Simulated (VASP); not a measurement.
# Bi2Pd (I4/mmm) in VASP: single point with r2SCAN

Aim: the single point of Bi2Pd with r2SCAN.

All numbers are computed with VASP 6.6.1; they aren't measurements. Logs are shortened: lines on timing, memory, paths and dates and some standing lists are left out, and cuts for length are marked.

## (1) The cell of the first run

The structure is tetragonal, space group I4/mmm (No. 139). The conventional cell has a = 3.329 Å, b = 3.329 Å, c = 12.739 Å, α = 90.00°, β = 90.00°, γ = 90.00°. Within 3.9 Å of Pd (site symmetry 4/mmm) lie 8 Bi at 2.93 Å and 4 Pd at 3.33 Å. Within 3.9 Å of Bi (site symmetry 4mm) lie 4 Pd at 2.93 Å and 9 Bi at 3.33 to 3.72 Å.

## (2) Single point, r2SCAN

The input, POSCAR:

```
Bi2Pd
1.0
   -1.6643922940      1.6643922940      6.3693421792
    1.6643922940     -1.6643922940      6.3693421792
    1.6643922940      1.6643922940     -6.3693421792
Pd Bi
1 2
Direct
    0.0000000000      0.0000000000      0.0000000000
    0.3628214771      0.3628214771      0.0000000000
    0.6371785229      0.6371785229      0.0000000000
```

The input, INCAR.step1:

```
SYSTEM = Bi2Pd
PREC = Accurate ; ENCUT = 520
ISMEAR = -1 ; SIGMA = 0.0126
LREAL = .False. ; LASPH = .True.
NELM = 100 ; NBANDS = 27
GGA = PE ; ALGO = Normal
EDIFF = 1E-4 ; LWAVE = .True.
LCHARG = .False.
```

The input, INCAR.step2:

```
SYSTEM = Bi2Pd
PREC = Accurate ; ENCUT = 520
EDIFF = 1E-6 ; ISMEAR = -1
SIGMA = 0.0126 ; LREAL = .False.
LASPH = .True. ; NELM = 100
ALGO = Normal ; ISIF = 2
LWAVE = .False. ; LCHARG = .False.
METAGGA = R2SCAN ; LMIXTAU = .True.
NBANDS = 27 ; ISTART = 1
```

The input, KPOINTS:

```
regular mesh
0
Gamma
  9 9 9
  0 0 0
```

Potentials or basis: VASP PAW PBE potentials, release 64 (Pd, Bi_d).

Command:

```bash
cat potpaw_PBE.64/Pd/POTCAR potpaw_PBE.64/Bi_d/POTCAR > POTCAR
cp INCAR.step1 INCAR
mpirun -np 1 vasp_std > vasp.out
cp INCAR.step2 INCAR
mpirun -np 1 vasp_std > vasp.out
```

OUTCAR:

```text
SYSTEM = Bi2Pd
   PREC = Accurate
   ENCUT = 520
   EDIFF = 1E-6
   ISMEAR = -1
   LREAL = .False.
   LASPH = .True.
   NELM = 100
   ISIF = 2
   METAGGA = R2SCAN
   ISTART = 1

 ion  position               nearest neighbor table
   1  0.000  0.000  0.000-   3 2.93   3 2.93   3 2.93   2 2.93   3 2.93   2 2.93   2 2.93   2 2.93

   2  0.363  0.363  0.000-   1 2.93   1 2.93   1 2.93   1 2.93   3 3.49   3 3.72   3 3.72   3 3.72
                             3 3.72
   3  0.637  0.637  0.000-   1 2.93   1 2.93   1 2.93   1 2.93   2 3.49   2 3.72   2 3.72   2 3.72
                             2 3.72

  LATTYP: Found a body centered tetragonal cell.
 ALAT       =     3.3287845880
 C/A-ratio  =     3.8268274866

  Lattice vectors:

 A1 = (  -1.6643922940,   1.6643922940,   6.3693421792)
 A2 = (   1.6643922940,  -1.6643922940,   6.3693421792)
 A3 = (   1.6643922940,   1.6643922940,  -6.3693421792)

Analysis of symmetry for initial positions (statically):
=====================================================================
 Subroutine PRICEL returns:
 Original cell was already a primitive cell.

 Routine SETGRP: Setting up the symmetry group for a
 body centered tetragonal supercell.

 Subroutine GETGRP returns: Found 16 space group operations
 (whereof 16 operations were pure point group operations)
 out of a pool of 16 trial point group operations.

The static configuration has the point symmetry D_4h.

Analysis of symmetry for dynamics (positions and initial velocities):
=====================================================================
 Subroutine PRICEL returns:
 Original cell was already a primitive cell.

 Routine SETGRP: Setting up the symmetry group for a
 body centered tetragonal supercell.

 Subroutine GETGRP returns: Found 16 space group operations
 (whereof 16 operations were pure point group operations)
 out of a pool of 16 trial point group operations.

The dynamic configuration has the point symmetry D_4h.

 Subroutine INISYM returns: Found 16 space group operations
 (whereof 16 operations are pure point group operations),
 and found     1 'primitive' translations

----------------------------------------------------------------------------------------

                                     Primitive cell

[... 87 lines left out ...]
   LNONCOLLINEAR =      F non collinear calculations
   LSORBIT =      F    spin-orbit coupling
   LASPH  =      T    aspherical Exc in radial PAW
   ENCUT  =  520.0 eV  38.22 Ry    6.18 a.u.  12.63 12.63 12.63*2*pi/ulx,y,z
   NELM   =    100;   NELMIN=  2; NELMDL=  0     # of ELM steps
   EDIFF  = 0.1E-05   stopping-criterion for ELM
   LREAL  =      F    real-space projection
   EDIFFG = 0.1E-04   stopping-criterion for IOM
   NSW    =      0    number of steps for IOM
   IBRION =     -1    ionic relax: 0-MD 1-quasi-New 2-CG
   NFREE  =      0    steps in history (QN), initial steepest desc. (CG)
   ISIF   =      2    stress and relaxation
   ISYM   =      2    0-nonsym 1-usesym 2-fastsym
   POTIM  = 0.5000    time-step for ionic-motion
   TEBEG  =    0.0;   TEEND  =   0.0 temperature during run
   PSTRESS=    0.0 pullay stress
   NELECT =      40.0000    total number of electrons
   NUPDOWN=      -1.0000    fix difference up-down
   EMIN   =  10.00;   EMAX   =-10.00  energy-range for DOS
   EFERMI =   0.00;   METHOD = LEGACY
   ISMEAR =    -1;   SIGMA  =   0.01  broadening in eV -4-tet -1-fermi 0-gaus
   EFERMI_NEDOS =   21; number of points for ismear=-14 and -15
   IALGO  =     38    algorithm
   IMIX   =      4    mixing-type and parameters
     AMIX     =   0.40;   BMIX     =  1.00
     AMIX_MAG =   1.60;   BMIX_MAG =  1.00
  volume/ion in A,a.u.               =      23.53       158.76
  Fermi-wavevector in a.u.,A,eV,Ry     =   1.354793  2.560187 24.972993  1.835463
  Thomas-Fermi vector in A             =   2.481934
   LORBIT       =      0    0 simple, 1 ext, 2 COOP (PROOUT), +10 PAW based schemes
   METAGGA = R2SCAN    functional components
   LHFCALC =     F    Hartree Fock is set to
   AEXX    =    0.0000 exact exchange contribution
   IVDW    =     0    specifies the selected vdW correction
   LEPSILON=     F    determine dielectric tensor
   LRPA    =     F    only Hartree local field effects (RPA)
 non-spin polarized calculation
  energy-cutoff  :      520.00
  volume of cell :       70.58
 maximum number of plane-waves:      1917
 NGX is ok and might be reduce to    54
   NGX = 25   NGY = 25   NGZ = 25

 number of electron      39.9999999 magnetization

 Free energy of the ion-electron system (eV)
  ---------------------------------------------------
  ext. energy  EPLUGINS =         0.00000000
  ---------------------------------------------------
  free energy    TOTEN  =      -140.31816010 eV

  energy without entropy =     -140.31725647  energy(sigma->0) =     -140.31770829

 E-fermi :   9.7025     XC(G=0): -12.1438

 val. band max:        9.6823252333   @ k =  -0.4444   0.4444   0.0000
 cond. band min:       9.7027804942   @ k =  -0.1111  -0.2222   0.1111
 fundamental gap:      0.0204552609
 Fermi energy:         9.7024503173

 k-point     1 :       0.0000    0.0000    0.0000
  band No.  band energies     occupation
      1     -14.4367      2.00000
      2     -14.4249      2.00000
      3     -14.3404      2.00000
      4     -14.2722      2.00000
      5     -14.2076      2.00000
      6     -14.2076      2.00000
[... 709 lines left out ...]
     26      13.7881      0.00000
     27      15.2639      0.00000

 [... further k-points ...]

------------------------ aborting loop because EDIFF is reached ----------------------------------------

  FORCE on cell =-STRESS in cart. coord.  units (eV):
  Direction    XX          YY          ZZ          XY          YZ          ZX
  --------------------------------------------------------------------------------------
  -------------------------------------------------------------------------------------
  Total        2.2966414      2.2966414      2.2507834      0.0000000      0.0000000     -0.0000000
  in kB       52.1360116     52.1360116     51.0949900      0.0000000      0.0000000     -0.0000000
  external PRESSURE =      51.7890044 kB  Pullay stress =       0.0000000 kB

 VOLUME and BASIS-vectors are now :
 -----------------------------------------------------------------------------
  energy-cutoff  :      520.00
  volume of cell :       70.58
      direct lattice vectors                 reciprocal lattice vectors
    -1.664392294  1.664392294  6.369342179     0.000000000  0.300409947  0.078501042
     1.664392294 -1.664392294  6.369342179     0.300409947  0.000000000  0.078501042
     1.664392294  1.664392294 -6.369342179     0.300409947  0.300409947  0.000000000

 POSITION                                       TOTAL-FORCE (eV/Angst)
 -----------------------------------------------------------------------------------
      0.00000      0.00000      0.00000         0.000000      0.000000      0.000000
      0.00000      0.00000      4.62187         0.000000      0.000000     -0.026377
      0.00000      0.00000      8.11682        -0.000000     -0.000000      0.026377
 -----------------------------------------------------------------------------------
    total drift:                               -0.000000     -0.000000      0.000000

  FREE ENERGIE OF THE ION-ELECTRON SYSTEM (eV)
  ---------------------------------------------------
  free  energy   TOTEN  =      -140.3181601008 eV

  energy  without entropy=     -140.3172564694  energy(sigma->0) =     -140.31770829
```

OUTCAR.step1:

```text
SYSTEM = Bi2Pd
   PREC = Accurate
   ENCUT = 520
   ISMEAR = -1
   LREAL = .False.
   LASPH = .True.
[... 948 lines left out ...]
      0.00000      0.00000      0.00000         0.000000      0.000000      0.000000
      0.00000      0.00000      4.62187        -0.000000     -0.000000     -0.285021
      0.00000      0.00000      8.11682         0.000000      0.000000      0.285021
 -----------------------------------------------------------------------------------
    total drift:                               -0.000000     -0.000000      0.000000

  FREE ENERGIE OF THE ION-ELECTRON SYSTEM (eV)
  ---------------------------------------------------
  free  energy   TOTEN  =       -13.4974626721 eV

  energy  without entropy=      -13.4961528245  energy(sigma->0) =      -13.49680775
```

OSZICAR.step1:

```text
N       E                     dE             d eps       ncg     rms          rms(c)
DAV:   1     0.420538682750E+03    0.42054E+03   -0.20626E+04  4069   0.185E+03
DAV:   2     0.240603552529E+02   -0.39648E+03   -0.38715E+03  4069   0.484E+02
DAV:   3    -0.123657077343E+02   -0.36426E+02   -0.35905E+02  4781   0.156E+02
DAV:   4    -0.136142280877E+02   -0.12485E+01   -0.12462E+01  4783   0.299E+01
DAV:   5    -0.136733512156E+02   -0.59123E-01   -0.59118E-01  5517   0.602E+00    0.464E+00
DAV:   6    -0.135316304603E+02    0.14172E+00   -0.17516E-01  4726   0.343E+00    0.257E+00
DAV:   7    -0.134984359957E+02    0.33194E-01   -0.12024E-01  4986   0.265E+00    0.529E-01
DAV:   8    -0.134975129289E+02    0.92307E-03   -0.12953E-02  4691   0.878E-01    0.820E-02
DAV:   9    -0.134974811321E+02    0.31797E-04   -0.16541E-03  4824   0.310E-01    0.527E-02
DAV:  10    -0.134974626721E+02    0.18460E-04   -0.16687E-04  3230   0.933E-02
   1 F= -.13497463E+02 E0= -.13496808E+02  d E =-.130985E-02
```

Run time: 17 min. Hardware: 1 thread of Intel Xeon Platinum 8559C (Emerald Rapids), shared host; peak memory 0.46 GiB.

What came out:

```yaml
Free_energy: -140.3182 eV
Pressure: 5.2 GPa
Largest_force: 0.026 eV/Å
Band_gap_on_the_k_mesh: zero (bands 20 and 21 overlap by 3.30 eV)
```

Forces in eV/Å, atoms in the order of the input:
```
Pd   0.000  0.000  0.000
Bi   0.000  0.000 -0.026
Bi   0.000  0.000  0.026
```

Stress tensor (GPa, compression positive):
```
5.21 0.00 0.00
0.00 5.21 0.00
0.00 0.00 5.11
```

Levels at points of the mesh, in eV from the Fermi level:
| k point | band 17 | band 18 | band 19 | band 20 | band 21 | band 22 | band 23 | band 24 |
| --- | --- | --- | --- | --- | --- | --- | --- | --- |
| (0.00, 0.00, 0.00) | -3.14 | -2.87 | 1.85 | 2.57 | 2.57 | 3.31 | 3.31 | 5.47 |

Caveat: the cell stands under pressure; the PAW data sets were made with another functional, which shifts forces and pressure a little; spin-orbit coupling is left out, which moves the levels of the heavy elements.

The gap in the log of VASP goes by the Fermi energy; the results here count the filled bands.